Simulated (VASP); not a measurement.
# Hf7TiO15 (a cell with a defect) in VASP: a series of runs, part 2 of 2

VASP 6.6.1. The steps go on from the part before.

## Step 4: Single point, PBE

INCAR reads:

```
ALGO = Normal
EDIFF = 1E-6
ENCUT = 520
GGA = PE
GGA_COMPAT = F
ISIF = 2
ISMEAR = -1
LASPH = T
LCHARG = T
LELF = T
LREAL = F
LVHAR = T
LWAVE = F
NBANDS = 103
NELECT = 170.0
NELM = 120
PREC = Accurate
SIGMA = 0.01
```

KPOINTS reads:

```
k-points
0
Gamma
  1 1 1
```

POSCAR reads:

```
Hf7TiO15
1.0
    0.0000000000      5.0697034800      5.1017273300
    5.2943205200      0.0000000000      5.1017273300
    5.2943205200      5.0697034800      0.0000000000
Hf Ti O
7 1 15
Direct
    0.2474082981      0.0413099937      0.0052861652
    0.2600073342      0.4823624075      0.9961884227
    0.8002993788      0.9974836869      0.4786065820
    0.2392888684      0.0160895389      0.4959616280
    0.7122162400      0.5258509070     -0.0014517911
    0.2592019563      0.4912793517      0.4726609652
    0.7686414716      1.0246099917      0.9498862558
    0.7841662525      0.4931525022      0.5513159955
   -0.0050322578      0.3321934117      0.0984321977
    0.5461275504      0.7427455263      0.5021384914
    0.3468361988      0.3688206295      0.7505043108
    0.8990799524      0.9783341821      0.1675475183
    0.0966292667      0.4181940137      0.3469442103
    0.6327220972      0.8828220508      0.8628531430
    0.3573002077      0.6650039381      0.0964847147
    0.8536542794      0.1751862800      0.5916503679
    0.1467304567      0.8539453282      0.4026748509
    0.6437797473      0.3738483352      0.8782214961
    0.4165870738      0.0973069135      0.1514664645
    0.8923935275      0.6112736629      0.6411306778
    0.1973862615      0.1380442485      0.7131129459
    0.0653521725      0.7827484256      0.8465790712
    0.5729601398      0.2950121593      0.3409941020
```

Potentials or basis: VASP PAW PBE potentials, release 64 (Hf_pv, Ti_sv, O).

Launch:

```bash
> cat potpaw_PBE.64/Hf_pv/POTCAR potpaw_PBE.64/Ti_sv/POTCAR potpaw_PBE.64/O/POTCAR > POTCAR
> mpirun -np 1 vasp_gam > vasp.out
```

OUTCAR:

```text
EDIFF = 1E-6
   ENCUT = 520
   GGA = PE
   ISIF = 2
   ISMEAR = -1
   LASPH = T
   LREAL = F
   NELECT = 170.0
   NELM = 120
   PREC = Accurate

 ion  position               nearest neighbor table
   1  0.247  0.041  0.005-  21 2.03   9 2.20  19 2.24  15 2.27  14 2.32  11 2.35  12 2.36  17 2.38
                             2 3.25   3 3.39   4 3.48   7 3.51   6 3.57   5 3.62   6 3.69   7 3.72
   2  0.260  0.482  0.996-  22 1.99  11 2.07  13 2.13  18 2.29   9 2.29  15 2.30  19 2.31   1 3.25
                             5 3.43   4 3.48   6 3.52   7 3.56   4 3.72   5 3.78   7 3.79   6 3.81
   3  0.800  0.997  0.479-  23 2.07  17 2.07  12 2.09  16 2.11  14 2.31  20 2.31   9 2.87   4 3.29
                             1 3.39   7 3.45   6 3.56   5 3.61   5 3.66   6 3.80
   4  0.239  0.016  0.496-  21 2.04  19 2.10  17 2.10  10 2.13  16 2.31  22 2.35  13 2.39   3 3.29
                             7 3.40   1 3.48   2 3.48   6 3.48   2 3.72   1 3.86
   5  0.712  0.526  0.999-   9 2.05  18 2.06  15 2.12  14 2.14  20 2.17  23 2.23   8 3.18   6 3.41
                             2 3.43   3 3.61   1 3.62   3 3.66   7 3.69   7 3.70   1 3.74   2 3.78
   6  0.259  0.491  0.473-  11 2.04  23 2.06  13 2.17  17 2.21  20 2.22  15 2.25  21 2.38   8 3.17
                             5 3.41   4 3.48   2 3.52   3 3.56   1 3.57   1 3.69   3 3.80   2 3.81
   7  0.769  0.025  0.950-  12 2.03  22 2.09  18 2.11  16 2.14  19 2.17  14 2.18   8 3.16   4 3.40
                             3 3.45   1 3.51   2 3.56   5 3.69   5 3.70   1 3.72   2 3.79
   8  0.784  0.493  0.551-  10 1.80  20 1.89  18 1.96  13 1.99  16 2.02   7 3.16   6 3.17   5 3.18

   9  0.995  0.332  0.098-   5 2.05   1 2.20   2 2.29   3 2.87
  10  0.546  0.743  0.502-   8 1.80   4 2.13
  11  0.347  0.369  0.751-   6 2.04   2 2.07   1 2.35
  12  0.899  0.978  0.168-   7 2.03   3 2.09   1 2.36
  13  0.097  0.418  0.347-   8 1.99   2 2.13   6 2.17   4 2.39
  14  0.633  0.883  0.863-   5 2.14   7 2.18   3 2.31   1 2.32
  15  0.357  0.665  0.096-   5 2.12   6 2.25   1 2.27   2 2.30
  16  0.854  0.175  0.592-   8 2.02   3 2.11   7 2.14   4 2.31
  17  0.147  0.854  0.403-   3 2.07   4 2.10   6 2.21   1 2.38
  18  0.644  0.374  0.878-   8 1.96   5 2.06   7 2.11   2 2.29
  19  0.417  0.097  0.151-   4 2.10   7 2.17   1 2.24   2 2.31
  20  0.892  0.611  0.641-   8 1.89   5 2.17   6 2.22   3 2.31
  21  0.197  0.138  0.713-   1 2.03   4 2.04   6 2.38
  22  0.065  0.783  0.847-   2 1.99   7 2.09   4 2.35
  23  0.573  0.295  0.341-   6 2.06   3 2.07   5 2.23

  LATTYP: Found a face centered orthorhombic cell.
 ALAT       =    10.1394069600
 B/A-ratio  =     1.0063167107
 C/A-ratio  =     1.0443057549

  Lattice vectors:

 A1 = (  -5.2943205200,   0.0000000000,  -5.1017273300)
 A2 = (  -5.2943205200,   5.0697034800,   0.0000000000)
 A3 = (   0.0000000000,   5.0697034800,  -5.1017273300)

Analysis of symmetry for initial positions (statically):
=====================================================================
 Subroutine PRICEL returns:
 Original cell was already a primitive cell.

 Routine SETGRP: Setting up the symmetry group for a
 face centered orthorhombic supercell.

 Subroutine GETGRP returns: Found  1 space group operations
 (whereof  1 operations were pure point group operations)
 out of a pool of  8 trial point group operations.

The static configuration has the point symmetry C_1 .

Analysis of symmetry for dynamics (positions and initial velocities):
=====================================================================
 Subroutine PRICEL returns:
 Original cell was already a primitive cell.
[... 109 lines left out ...]
   number of dos      NEDOS =    301   number of ions     NIONS =     23
   total plane-waves  NPLWV = 169344
   dimension x,y,z NGX =    54 NGY =   56 NGZ =   56
   dimension x,y,z NGXF=   108 NGYF=  112 NGZF=  112
   ions per type =               7   1  15
   NGX,Y,Z   is equivalent  to a cutoff of  12.48, 12.66, 12.70 a.u.
   NGXF,Y,Z  is equivalent  to a cutoff of  24.96, 25.32, 25.40 a.u.
 SYSTEM =  unknown system
   PREC   = accura    normal or accurate (medium, high low for compatibility)
   ISTART =      0    job   : 0-new  1-cont  2-samecut
   ICHARG =      2    charge: 1-file 2-atom 10-const
   ISPIN  =      1    spin polarized calculation?
   LNONCOLLINEAR =      F non collinear calculations
   LSORBIT =      F    spin-orbit coupling
   LASPH  =      T    aspherical Exc in radial PAW
   ENCUT  =  520.0 eV  38.22 Ry    6.18 a.u.  13.37 13.67 13.63*2*pi/ulx,y,z
   NELM   =    120;   NELMIN=  2; NELMDL= -5     # of ELM steps
   EDIFF  = 0.1E-05   stopping-criterion for ELM
   LREAL  =      F    real-space projection
   EDIFFG = 0.1E-04   stopping-criterion for IOM
   NSW    =      0    number of steps for IOM
   IBRION =     -1    ionic relax: 0-MD 1-quasi-New 2-CG
   NFREE  =      0    steps in history (QN), initial steepest desc. (CG)
   ISIF   =      2    stress and relaxation
   ISYM   =      2    0-nonsym 1-usesym 2-fastsym
   POTIM  = 0.5000    time-step for ionic-motion
   TEBEG  =    0.0;   TEEND  =   0.0 temperature during run
   PSTRESS=    0.0 pullay stress
   NELECT =     170.0000    total number of electrons
   NUPDOWN=      -1.0000    fix difference up-down
   EMIN   =  10.00;   EMAX   =-10.00  energy-range for DOS
   EFERMI =   0.00;   METHOD = LEGACY
   ISMEAR =    -1;   SIGMA  =   0.01  broadening in eV -4-tet -1-fermi 0-gaus
   EFERMI_NEDOS =   21; number of points for ismear=-14 and -15
   IALGO  =     38    algorithm
   IMIX   =      4    mixing-type and parameters
     AMIX     =   0.40;   BMIX     =  1.00
     AMIX_MAG =   1.60;   BMIX_MAG =  1.00
  volume/ion in A,a.u.               =      11.91        80.35
  Fermi-wavevector in a.u.,A,eV,Ry     =   1.396511  2.639024 26.534679  1.950244
  Thomas-Fermi vector in A             =   2.519858
   LORBIT       =      0    0 simple, 1 ext, 2 COOP (PROOUT), +10 PAW based schemes
   GGA     = PE    functional components
   LHFCALC =     F    Hartree Fock is set to
   AEXX    =    0.0000 exact exchange contribution
   IVDW    =     0    specifies the selected vdW correction
   LEPSILON=     F    determine dielectric tensor
   LRPA    =     F    only Hartree local field effects (RPA)
 non-spin polarized calculation
  energy-cutoff  :      520.00
  volume of cell :      273.87
 maximum number of plane-waves:      3694
 NGX is ok and might be reduce to    54
   NGX = 27   NGY = 27   NGZ = 27

 number of electron     169.9999997 magnetization

 Free energy of the ion-electron system (eV)
  ---------------------------------------------------
  ext. energy  EPLUGINS =         0.00000000
  ---------------------------------------------------
  free energy    TOTEN  =      -239.36117551 eV

  energy without entropy =     -239.36117551  energy(sigma->0) =     -239.36117551

 E-fermi :   3.4459     XC(G=0): -11.1812

 val. band max:        3.1853487335   @ k =   0.0000   0.0000   0.0000
 cond. band min:       5.9738227245   @ k =   0.0000   0.0000   0.0000
 fundamental gap:      2.7884739911
 Fermi energy:         3.4459376570

 k-point     1 :       0.0000    0.0000    0.0000
  band No.  band energies     occupation
      1     -53.5000      2.00000
      2     -29.8952      2.00000
      3     -29.7928      2.00000
      4     -29.7255      2.00000
      5     -26.6867      2.00000
      6     -26.5329      2.00000
[... 89 lines left out ...]
     96       8.4610      0.00000
     97       8.5656      0.00000
 [bands above 97 left out]

------------------------ aborting loop because EDIFF is reached ----------------------------------------

  FORCE on cell =-STRESS in cart. coord.  units (eV):
  Direction    XX          YY          ZZ          XY          YZ          ZX
  --------------------------------------------------------------------------------------
  -------------------------------------------------------------------------------------
  Total      -31.1451397    -27.5499127    -17.7359756      6.0550084      5.0387571      1.4293329
  in kB     -182.2052294   -161.1724403   -103.7589663     35.4229972     29.4777262      8.3618801
  external PRESSURE =    -149.0455453 kB  Pullay stress =       0.0000000 kB

 VOLUME and BASIS-vectors are now :
 -----------------------------------------------------------------------------
  energy-cutoff  :      520.00
  volume of cell :      273.87
      direct lattice vectors                 reciprocal lattice vectors
     0.000000000  5.069703480  5.101727330    -0.094440825  0.098625097  0.098006022
     5.294320520  0.000000000  5.101727330     0.094440825 -0.098625097  0.098006022
     5.294320520  5.069703480  0.000000000     0.094440825  0.098625097 -0.098006022

 POSITION                                       TOTAL-FORCE (eV/Angst)
 -----------------------------------------------------------------------------------
      0.24670      1.28109      1.47296         0.035521     -0.035726      0.042609
      7.82792      6.36854      3.78737        -0.049016     -0.016795     -0.063835
      7.81490      6.48367      9.17180        -0.046538      0.035542      0.139660
      2.71096      3.72750      1.30287        -0.018726     -0.041950     -0.041529
      8.07066      8.67307      6.31628        -0.059637     -0.083555     -0.065126
      5.10341      3.71033      3.82875        -0.045305     -0.009198     -0.036281
[... 15 lines left out ...]
      8.62618      4.62322      4.32678         0.048104      0.050322     -0.005407
      3.36722      4.63348      4.42816         0.051752      0.015195      0.014769
 -----------------------------------------------------------------------------------
    total drift:                                0.000266     -0.000241      0.000338

  FREE ENERGIE OF THE ION-ELECTRON SYSTEM (eV)
  ---------------------------------------------------
  free  energy   TOTEN  =      -239.3611755129 eV

  energy  without entropy=     -239.3611755129  energy(sigma->0) =     -239.36117551
```

It took 2.2 min on 1 thread of Intel Xeon 8481C, shared host; peak memory 0.41 GiB.

Results:

```yaml
Free_energy: -239.3612 eV
Largest_force: 0.250 eV/Å
```

Forces in eV/Å, atoms in the order of the input:
```
Hf   0.036 -0.036  0.043
Hf  -0.049 -0.017 -0.064
Hf  -0.047  0.036  0.140
Hf  -0.019 -0.042 -0.042
Hf  -0.060 -0.084 -0.065
Hf  -0.045 -0.009 -0.036
Hf  -0.028 -0.054  0.075
Ti  -0.096  0.019 -0.022
O   -0.054 -0.064  0.027
O    0.160 -0.192 -0.004
O    0.060 -0.059 -0.043
O    0.043 -0.040 -0.007
O   -0.101  0.071  0.131
O    0.006  0.056  0.005
O   -0.026  0.070  0.012
O   -0.101  0.092 -0.136
O    0.057 -0.019 -0.005
O    0.089  0.104 -0.086
O    0.019 -0.029 -0.015
O    0.096  0.091  0.083
O   -0.040  0.039  0.000
O    0.048  0.050 -0.005
O    0.052  0.015  0.015
```

Caveat: the k points lie up to 1.06 Å⁻¹ apart, too coarse for converged energies, forces and pressures; the cell carries a net charge on a neutralising background, which shifts energy and pressure; the cell is charged against a uniform background, so pressure and absolute levels hang on convention; spin-orbit coupling is left out, which moves the levels of the heavy elements.

## Step 5: Single point, PBE

INCAR reads:

```
PREC = Accurate
ENCUT = 520
EDIFF = 1E-6
ISMEAR = -1
SIGMA = 0.01
LREAL = F
LASPH = T
NELM = 120
ALGO = Normal
ISIF = 2
LWAVE = F
LCHARG = F
GGA = PE
NBANDS = 103
GGA_COMPAT = F
```

KPOINTS reads:

```
Automatic mesh
0
Gamma
  1 1 1
```

POSCAR reads:

```
Hf7TiO15
1.0
    0.0000000000      5.0697034800      5.1017273300
    5.2943205200      0.0000000000      5.1017273300
    5.2943205200      5.0697034800      0.0000000000
Hf Ti O
7 1 15
Direct
    0.2345034547      0.0234260494      0.0150298770
    0.2616095645      0.4895309321      0.9844589729
    0.7857699914      0.9891908040      0.5036736665
    0.2200683110      0.0392958052      0.4870578580
    0.7083851363      0.5303662887     -0.0205796239
    0.2493971849      0.4970305941      0.4623491754
    0.7443994622      0.9824852634      1.0210919587
    0.6762158138      0.5152177158      0.5772221881
    0.0153585083      0.3489151739      0.0298833882
    0.6035727892      0.7875097875      0.3542956580
    0.4007253917      0.4442360736      0.6781665044
    0.9194039060      0.9708337285      0.1741241518
    0.1394868063      0.3783728967      0.3377186179
    0.6142209064      0.8813062957      0.8585139447
    0.3461671579      0.6588889080      0.1084146552
    0.8609179662      0.1632045833      0.5888664303
    0.1418140104      0.8436294825      0.4208411846
    0.6480639914      0.3304455755      0.9107344731
    0.3792498181      0.1148692982      0.1236070077
    0.8752214709      0.6071695922      0.6246672366
    0.2324101162      0.1327814904      0.7029992265
    0.0338455561      0.7793078588      0.8763419960
    0.5813548547      0.2907009633      0.3396343153
```

Launch:

```bash
> cat potpaw_PBE.64/Hf_pv/POTCAR potpaw_PBE.64/Ti_sv/POTCAR potpaw_PBE.64/O/POTCAR > POTCAR
> mpirun -np 1 vasp_gam > vasp.out
```

It took 1.8 min on 1 thread of Intel Xeon (Emerald Rapids), shared host; peak memory 0.41 GiB.

It converged, with:

```
Free energy   : -227.0498 eV
Pressure      : -1.4 GPa
Largest force : 0.216 eV/Å
```

Forces on the atoms (eV/Å):
```
Hf   0.047  0.006 -0.021
Hf  -0.033  0.037 -0.087
Hf  -0.023  0.055  0.094
Hf   0.069 -0.171  0.030
Hf  -0.061 -0.066 -0.048
Hf  -0.079 -0.047  0.009
Hf   0.096  0.038 -0.015
Ti  -0.040  0.075 -0.005
O   -0.032 -0.039  0.007
O    0.016 -0.153  0.152
O    0.072 -0.093 -0.102
O   -0.001 -0.043  0.022
O   -0.075  0.101  0.056
O   -0.048  0.028 -0.006
O    0.004  0.050  0.013
O   -0.149  0.039 -0.051
O    0.038 -0.023 -0.009
O    0.067  0.072 -0.054
O   -0.029 -0.033 -0.023
O    0.087  0.075  0.064
O   -0.010  0.020 -0.017
O    0.045  0.056 -0.009
O    0.039  0.015  0.001
```

Stress tensor (GPa, compression positive):
```
-4.60  1.94  1.82
 1.94 -0.81  1.08
 1.82  1.08  1.15
```

Levels at points of the mesh, in eV from the Fermi level:
```
           k point  band 84  band 85  band 86  band 87  band 88  band 89
(0.00, 0.00, 0.00)    -3.17    -2.93    -0.34     0.67     0.98     1.13
```

Caveat: the k points lie up to 1.06 Å⁻¹ apart, too coarse for converged energies, forces and pressures; spin-orbit coupling is left out, which moves the levels of the heavy elements.

## Step 6: Single point, PBE

INCAR reads:

```
PREC     = Accurate       # precision mode
ENCUT    = 520            # plane-wave cutoff, eV
EDIFF    = 1E-6           # SCF threshold, eV
ISMEAR   = -1             # smearing method
SIGMA    = 0.01           # smearing width, eV
LREAL    = False          # projectors in reciprocal space
LASPH    = True           # aspherical terms in the spheres
NELM     = 120            # most SCF steps
ALGO     = Normal         # electronic algorithm
ISIF     = 2              # what is computed and relaxed
LWAVE    = False          # write WAVECAR
LCHARG   = True           # write CHGCAR
GGA      = PE             # functional
LELF     = True           # ELF
LVHAR    = True         
NBANDS   = 103            # bands
GGA_COMPAT= False
```

KPOINTS is that of step 5.

POSCAR reads:

```
Hf7TiO15
1.0
    0.0000000000      5.0697034800      5.1017273300
    5.2943205200      0.0000000000      5.1017273300
    5.2943205200      5.0697034800      0.0000000000
Hf Ti O
7 1 15
Direct
    0.2437686359      0.0246596652      0.0201878273
    0.2543215896      0.4878807578      0.9961886276
    0.7832604708      0.9789064226      0.4830086562
    0.2493340759      0.0164576673      0.5013674228
    0.7102885350      0.5287786654      0.0030385884
    0.2587078705      0.4958383353      0.4732059416
    0.7636520774      1.0174378187      0.9524774821
    0.7823868653      0.4840324437      0.5377976438
    0.0088595394      0.3267442452      0.0732645930
    0.5505400335      0.8073392791      0.5359024028
    0.3649631912      0.4152684328      0.7170247439
    0.9073961032      0.9649809139      0.1638697058
    0.0993091880      0.4023099372      0.3494809650
    0.6222071784      0.8816019247      0.8576452488
    0.3474882185      0.6615751177      0.1052970399
    0.8332976042      0.1742139047      0.5946989302
    0.1393086213      0.8631696903      0.4016498412
    0.6275593766      0.3765742567      0.8909481713
    0.4101449144      0.0947654489      0.1441851388
    0.9020666332      0.5983826274      0.6440736945
    0.1972381300      0.1485376996      0.7190355768
    0.0802542794      0.7953652336      0.8275459535
    0.5617904867      0.2795721974      0.3410932851
```

Potentials or basis: VASP PAW PBE potentials, release 64 (Hf_pv, Ti_sv, O).

Launch:

```bash
> cat potpaw_PBE.64/Hf_pv/POTCAR potpaw_PBE.64/Ti_sv/POTCAR potpaw_PBE.64/O/POTCAR > POTCAR
> mpirun -np 1 vasp_gam > vasp.out
```

It took 92 s on 1 thread of Intel Xeon 8481C, shared host; peak memory 0.4 GiB.

The run converged. Its results:

- Free energy: -227.6752 eV
- Pressure: -5.8 GPa
- Largest force: 0.182 eV/Å

Forces on the atoms (eV/Å):
```
Hf   0.055 -0.012 -0.011
Hf  -0.050 -0.020 -0.010
Hf  -0.057  0.010  0.035
Hf   0.016  0.030 -0.010
Hf  -0.055 -0.095 -0.032
Hf  -0.033 -0.003 -0.034
Hf  -0.022 -0.042  0.050
Ti   0.033 -0.046 -0.007
O   -0.051 -0.033  0.016
O    0.095 -0.118  0.018
O    0.062 -0.079 -0.034
O    0.043 -0.026 -0.003
O   -0.114  0.062  0.127
O   -0.015  0.050 -0.003
O   -0.003  0.064  0.013
O   -0.087  0.090 -0.133
O    0.015 -0.041 -0.007
O    0.073  0.062 -0.055
O   -0.005 -0.031 -0.018
O    0.053  0.056  0.086
O   -0.044  0.040 -0.003
O    0.030  0.047  0.003
O    0.060  0.035  0.011
```

Stress tensor (GPa, compression positive):
```
-6.02  1.54  0.02
 1.54 -7.43  0.51
 0.02  0.51 -4.01
```

Levels at points of the mesh, in eV from the Fermi level:
```
           k point  band 82  band 83  band 84  band 85  band 86  band 87  band 88  band 89  band 90  band 91
(0.00, 0.00, 0.00)    -3.37    -3.31    -3.06    -2.88    -0.24     0.47     0.72     0.91     1.55     1.69
```

Caveat: the k points lie up to 1.06 Å⁻¹ apart, too coarse for converged energies, forces and pressures; spin-orbit coupling is left out, which moves the levels of the heavy elements.
